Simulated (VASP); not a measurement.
# Y3Ga (Pm-3m) in VASP: further runs

One crystal, Y3Ga, is run at these levels: LDA, BLYP, r2SCAN; tasks: single point.

Everything below comes from runs of VASP 6.6.1. Logs are shortened: lines on timing, memory, paths and dates and some standing lists are left out, and cuts for length are marked.

### Step 1. The structure

The structure is cubic, space group Pm-3m (No. 221). Conventional cell: a = 4.757 Å, b = 4.757 Å, c = 4.757 Å, α = 90.00°, β = 90.00°, γ = 90.00°. Y (site symmetry 4/mmm) is surrounded by 8 Y at 3.36 Å and 4 Ga at 3.36 Å. Ga (site symmetry m-3m) is surrounded by 12 Y at 3.36 Å.

The cell comes from a database or a generator and needn't be the stable form of this composition.

### Step 2. Single point, LDA

Input file INCAR:

```
SYSTEM = Y3Ga
PREC = Accurate
ENCUT = 520
EDIFF = 1E-6
ISMEAR = -1
SIGMA = 0.1
LREAL = .FALSE.
LASPH = .TRUE.
NELM = 100
ALGO = Normal
ISIF = 2
LWAVE = .FALSE.
LCHARG = .TRUE.
LELF = .TRUE.
LVHAR = .TRUE.
NBANDS = 31
```

Input file KPOINTS:

```
Automatic mesh
0
G
  5 5 5
  0 0 0
```

Input file POSCAR:

```
Y3Ga
1.0
    4.7570770000      0.0000000000      0.0000000000
    0.0000000000      4.7570770000      0.0000000000
    0.0000000000      0.0000000000      4.7570770000
Y Ga
3 1
Direct
    0.5000000000      0.0000000000      0.5000000000
    0.5000000000      0.5000000000      0.0000000000
    0.0000000000      0.5000000000      0.5000000000
    0.0000000000      0.0000000000      0.0000000000
```

Potentials or basis: VASP PAW LDA potentials, release 64 (Y_sv, Ga_d).

Run with:

```
$ cat potpaw_LDA.64/Y_sv/POTCAR potpaw_LDA.64/Ga_d/POTCAR > POTCAR
$ mpirun -np 1 vasp_std > vasp.out
```

OUTCAR:

```text
SYSTEM = Y3Ga
   PREC = Accurate
   ENCUT = 520
   EDIFF = 1E-6
   ISMEAR = -1
   LREAL = .FALSE.
   LASPH = .TRUE.
   NELM = 100
   ISIF = 2

 ion  position               nearest neighbor table
   1  0.500  0.000  0.500-   2 3.36   3 3.36   4 3.36   2 3.36   4 3.36   2 3.36   3 3.36   2 3.36
                             3 3.36   4 3.36   4 3.36   3 3.36
   2  0.500  0.500  0.000-   1 3.36   3 3.36   4 3.36   1 3.36   3 3.36   1 3.36   4 3.36   1 3.36
                             3 3.36   4 3.36   3 3.36   4 3.36
   3  0.000  0.500  0.500-   1 3.36   2 3.36   4 3.36   2 3.36   4 3.36   1 3.36   4 3.36   4 3.36
                             1 3.36   2 3.36   2 3.36   1 3.36
   4  0.000  0.000  0.000-   1 3.36   2 3.36   3 3.36   1 3.36   3 3.36   2 3.36   3 3.36   3 3.36
                             1 3.36   2 3.36   1 3.36   2 3.36

  LATTYP: Found a simple cubic cell.
 ALAT       =     4.7570770000

  Lattice vectors:

 A1 = (   4.7570770000,   0.0000000000,   0.0000000000)
 A2 = (   0.0000000000,   4.7570770000,   0.0000000000)
 A3 = (   0.0000000000,   0.0000000000,   4.7570770000)

Analysis of symmetry for initial positions (statically):
=====================================================================
 Subroutine PRICEL returns:
 Original cell was already a primitive cell.

 Routine SETGRP: Setting up the symmetry group for a
 simple cubic supercell.

 Subroutine GETGRP returns: Found 48 space group operations
 (whereof 48 operations were pure point group operations)
 out of a pool of 48 trial point group operations.

The static configuration has the point symmetry O_h .

Analysis of symmetry for dynamics (positions and initial velocities):
=====================================================================
 Subroutine PRICEL returns:
 Original cell was already a primitive cell.

 Routine SETGRP: Setting up the symmetry group for a
 simple cubic supercell.

 Subroutine GETGRP returns: Found 48 space group operations
 (whereof 48 operations were pure point group operations)
 out of a pool of 48 trial point group operations.

The dynamic configuration has the point symmetry O_h .

 Subroutine INISYM returns: Found 48 space group operations
 (whereof 48 operations are pure point group operations),
 and found     1 'primitive' translations

----------------------------------------------------------------------------------------

                                     Primitive cell

  volume of cell :     107.6516

  direct lattice vectors                    reciprocal lattice vectors
     4.757077000  0.000000000  0.000000000     0.210213120  0.000000000  0.000000000
     0.000000000  4.757077000  0.000000000     0.000000000  0.210213120  0.000000000
     0.000000000  0.000000000  4.757077000     0.000000000  0.000000000  0.210213120

  length of vectors
     4.757077000  4.757077000  4.757077000     0.210213120  0.210213120  0.210213120

  position of ions in fractional coordinates (direct lattice)
     0.500000000  0.000000000  0.500000000
     0.500000000  0.500000000  0.000000000
     0.000000000  0.500000000  0.500000000
     0.000000000  0.000000000  0.000000000

  ion indices of the primitive-cell ions
   primitive index   ion index
                 1           1
                 2           2
                 3           3
                 4           4

----------------------------------------------------------------------------------------

 KPOINTS: Automatic mesh

Automatic generation of k-mesh.
 Grid dimensions read from file:
 generate k-points for:    5    5    5

 Generating k-lattice:

  Cartesian coordinates                     Fractional coordinates (reciprocal lattice)
     0.042042624  0.000000000  0.000000000     0.200000000  0.000000000  0.000000000
     0.000000000  0.042042624  0.000000000     0.000000000  0.200000000  0.000000000
     0.000000000  0.000000000  0.042042624     0.000000000  0.000000000  0.200000000

  Length of vectors
     0.042042624  0.042042624  0.042042624

  Shift w.r.t. Gamma in fractional coordinates (k-lattice)
     0.000000000  0.000000000  0.000000000

 Subroutine IBZKPT returns following result:
 ===========================================

 Found     10 irreducible k-points:

 Following reciprocal coordinates:
            Coordinates               Weight
  0.000000  0.000000  0.000000      1.000000
  0.200000  0.000000  0.000000      6.000000
  0.400000  0.000000  0.000000      6.000000
  0.200000  0.200000  0.000000     12.000000
  0.400000  0.200000  0.000000     24.000000
  0.400000  0.400000  0.000000     12.000000
  0.200000  0.200000  0.200000      8.000000
  0.400000  0.200000  0.200000     24.000000
  0.400000  0.400000  0.200000     24.000000
  0.400000  0.400000  0.400000      8.000000
   k-points           NKPTS =     10   k-points in BZ     NKDIM =     10   number of bands    NBANDS=     31
   number of dos      NEDOS =    301   number of ions     NIONS =      4
   total plane-waves  NPLWV =  46656
   dimension x,y,z NGX =    36 NGY =   36 NGZ =   36
   dimension x,y,z NGXF=    72 NGYF=   72 NGZF=   72
   ions per type =               3   1
   NGX,Y,Z   is equivalent  to a cutoff of  12.58, 12.58, 12.58 a.u.
   NGXF,Y,Z  is equivalent  to a cutoff of  25.16, 25.16, 25.16 a.u.
 SYSTEM =  Y3Ga
   PREC   = accura    normal or accurate (medium, high low for compatibility)
   ISTART =      0    job   : 0-new  1-cont  2-samecut
   ICHARG =      2    charge: 1-file 2-atom 10-const
   ISPIN  =      1    spin polarized calculation?
   LNONCOLLINEAR =      F non collinear calculations
   LSORBIT =      F    spin-orbit coupling
   LASPH  =      T    aspherical Exc in radial PAW
   ENCUT  =  520.0 eV  38.22 Ry    6.18 a.u.   8.85  8.85  8.85*2*pi/ulx,y,z
   NELM   =    100;   NELMIN=  2; NELMDL= -5     # of ELM steps
   EDIFF  = 0.1E-05   stopping-criterion for ELM
   LREAL  =      F    real-space projection
   EDIFFG = 0.1E-04   stopping-criterion for IOM
   NSW    =      0    number of steps for IOM
   IBRION =     -1    ionic relax: 0-MD 1-quasi-New 2-CG
   NFREE  =      0    steps in history (QN), initial steepest desc. (CG)
   ISIF   =      2    stress and relaxation
   ISYM   =      2    0-nonsym 1-usesym 2-fastsym
   POTIM  = 0.5000    time-step for ionic-motion
   TEBEG  =    0.0;   TEEND  =   0.0 temperature during run
   PSTRESS=    0.0 pullay stress
   NELECT =      46.0000    total number of electrons
   NUPDOWN=      -1.0000    fix difference up-down
   EMIN   =  10.00;   EMAX   =-10.00  energy-range for DOS
   EFERMI =   0.00;   METHOD = LEGACY
   ISMEAR =    -1;   SIGMA  =   0.10  broadening in eV -4-tet -1-fermi 0-gaus
   EFERMI_NEDOS =   21; number of points for ismear=-14 and -15
   IALGO  =     38    algorithm
   IMIX   =      4    mixing-type and parameters
     AMIX     =   0.40;   BMIX     =  1.00
     AMIX_MAG =   1.60;   BMIX_MAG =  1.00
  volume/ion in A,a.u.               =      26.91       181.62
  Fermi-wavevector in a.u.,A,eV,Ry     =   1.233069  2.330162 20.687091  1.520458
  Thomas-Fermi vector in A             =   2.367814
   LORBIT       =      0    0 simple, 1 ext, 2 COOP (PROOUT), +10 PAW based schemes
   GGA     = CA    functional components
   LHFCALC =     F    Hartree Fock is set to
   AEXX    =    0.0000 exact exchange contribution
   IVDW    =     0    specifies the selected vdW correction
   LEPSILON=     F    determine dielectric tensor
   LRPA    =     F    only Hartree local field effects (RPA)
 non-spin polarized calculation
  energy-cutoff  :      520.00
  volume of cell :      107.65
 maximum number of plane-waves:      2945
 NGX is ok and might be reduce to    36
   NGX = 17   NGY = 17   NGZ = 17

 number of electron      45.9999998 magnetization

 Free energy of the ion-electron system (eV)
  ---------------------------------------------------
  ext. energy  EPLUGINS =         0.00000000
  ---------------------------------------------------
  free energy    TOTEN  =       -25.52494659 eV

  energy without entropy =      -25.34601163  energy(sigma->0) =      -25.43547911

 E-fermi :   3.6455     XC(G=0): -10.2745

 val. band max:        3.5889133454   @ k =   0.2000   0.2000   0.0000
 cond. band min:       3.6719125108   @ k =   0.4000   0.2000   0.2000
 fundamental gap:      0.0829991654
 Fermi energy:         3.6455176873

 k-point     1 :       0.0000    0.0000    0.0000
  band No.  band energies     occupation
      1     -38.7523      2.00000
      2     -38.6070      2.00000
      3     -38.6070      2.00000
      4     -19.1790      2.00000
      5     -19.1790      2.00000
      6     -19.1790      2.00000
[... 23 lines left out ...]
     30       6.7859      0.00000
     31       6.7859      0.00000

 k-point     2 :       0.2000    0.0000    0.0000
  band No.  band energies     occupation
      1     -38.7402      2.00000
      2     -38.6192      2.00000
      3     -38.6068      2.00000
      4     -19.1432      2.00000
      5     -19.1432      2.00000
      6     -19.1238      2.00000
[... 23 lines left out ...]
     30       7.2035      0.00000
     31       7.2038      0.00000

 k-point     3 :       0.4000    0.0000    0.0000
  band No.  band energies     occupation
      1     -38.7118      2.00000
      2     -38.6475      2.00000
      3     -38.6066      2.00000
      4     -19.0684      2.00000
      5     -19.0684      2.00000
      6     -18.9721      2.00000
[... 23 lines left out ...]
     30       6.7508      0.00000
     31       6.7730      0.00000

 k-point     4 :       0.2000    0.2000    0.0000
  band No.  band energies     occupation
      1     -38.7289      2.00000
      2     -38.6236      2.00000
      3     -38.6134      2.00000
      4     -19.1683      2.00000
      5     -19.1061      2.00000
      6     -19.0281      2.00000
[... 159 lines left out ...]
     30       6.7100      0.00000
     31       7.0242      0.00000

 k-point     9 :       0.4000    0.4000    0.2000
  band No.  band energies     occupation
      1     -38.6745      2.00000
      2     -38.6502      2.00000
      3     -38.6398      2.00000
      4     -19.2593      2.00000
      5     -19.0899      2.00000
      6     -18.9856      2.00000
[... 23 lines left out ...]
     30       6.5962      0.00000
     31       6.6619      0.00000

 k-point    10 :       0.4000    0.4000    0.4000
  band No.  band energies     occupation
      1     -38.6638      2.00000
      2     -38.6499      2.00000
      3     -38.6499      2.00000
      4     -19.3741      2.00000
      5     -19.0922      2.00000
      6     -19.0860      2.00000
[... 23 lines left out ...]
     30       6.6079      0.00000
     31       6.6079      0.00000

------------------------ aborting loop because EDIFF is reached ----------------------------------------

  FORCE on cell =-STRESS in cart. coord.  units (eV):
  Direction    XX          YY          ZZ          XY          YZ          ZX
  --------------------------------------------------------------------------------------
  -------------------------------------------------------------------------------------
  Total       -3.2186471     -3.2186471     -3.2186471      0.0000000      0.0000000      0.0000000
  in kB      -47.9030759    -47.9030759    -47.9030759      0.0000000      0.0000000      0.0000000
  external PRESSURE =     -47.9030759 kB  Pullay stress =       0.0000000 kB

 VOLUME and BASIS-vectors are now :
 -----------------------------------------------------------------------------
  energy-cutoff  :      520.00
  volume of cell :      107.65
      direct lattice vectors                 reciprocal lattice vectors
     4.757077000  0.000000000  0.000000000     0.210213120  0.000000000  0.000000000
     0.000000000  4.757077000  0.000000000     0.000000000  0.210213120  0.000000000
     0.000000000  0.000000000  4.757077000     0.000000000  0.000000000  0.210213120

 POSITION                                       TOTAL-FORCE (eV/Angst)
 -----------------------------------------------------------------------------------
      2.37854      0.00000      2.37854         0.000000      0.000000      0.000000
      2.37854      2.37854      0.00000         0.000000      0.000000      0.000000
      0.00000      2.37854      2.37854         0.000000      0.000000      0.000000
      0.00000      0.00000      0.00000         0.000000      0.000000      0.000000
 -----------------------------------------------------------------------------------
    total drift:                                0.000000      0.000000      0.000000

  FREE ENERGIE OF THE ION-ELECTRON SYSTEM (eV)
  ---------------------------------------------------
  free  energy   TOTEN  =       -25.5249465925 eV

  energy  without entropy=      -25.3460116276  energy(sigma->0) =      -25.43547911
```

Wall time 22 s (1 thread of Intel Xeon Platinum 8375C at 2.90GHz (Ice Lake), shared host); peak memory 0.19 GiB.

Results:

* Free energy: -25.5249 eV
* Pressure: -4.8 GPa
* Band gap on the k mesh: none (metal or under the smearing width)

Levels at points of the mesh, in eV from the Fermi level:
```csv
k point,band 20,band 21,band 22,band 23,band 24,band 25,band 26,band 27
"(0.00, 0.00, 0.00)",-0.96,-0.96,-0.57,-0.57,-0.57,0.79,0.79,0.79
```

### Step 3. Single point, BLYP

Input file INCAR:

```
SYSTEM = Y3Ga
AGGAC = 1.0
AGGAX = 1.0
ALDAC = 0.0
ALDAX = 1.0
ALGO = Normal
EDIFF = 1E-7
ENCUT = 520
GGA = B5
ISIF = 2
ISMEAR = -1
LASPH = .TRUE.
LCHARG = .FALSE.
LREAL = .FALSE.
LWAVE = .FALSE.
NBANDS = 31
NELM = 80
PREC = Accurate
SIGMA = 0.1
```

Input file KPOINTS:

```
k-points
0
G
  5 5 5
  0 0 0
```

POSCAR is that of step 2.

Potentials or basis: VASP PAW PBE potentials, release 64 (Y_sv, Ga_d).

Run with:

```
$ cat potpaw_PBE.64/Y_sv/POTCAR potpaw_PBE.64/Ga_d/POTCAR > POTCAR
$ mpirun -np 1 vasp_std > vasp.out
```

Wall time 57 s (1 thread of Intel Xeon Platinum 8375C at 2.90GHz (Ice Lake), shared host); peak memory 0.21 GiB.

Results (log left out):

* Free energy: -19.5097 eV
* Pressure: 1.5 GPa
* Band gap on the k mesh: none (metal or under the smearing width)

Levels at points of the mesh, in eV from the Fermi level:
```tsv
k point	band 20	band 21	band 22	band 23	band 24	band 25	band 26	band 27
(0.00, 0.00, 0.00)	-0.87	-0.87	-0.59	-0.59	-0.59	0.79	0.79	0.79
```

Caveat: the PAW data sets were made with another functional, which shifts forces and pressure a little.

(Part 1 of 2 ends here.)
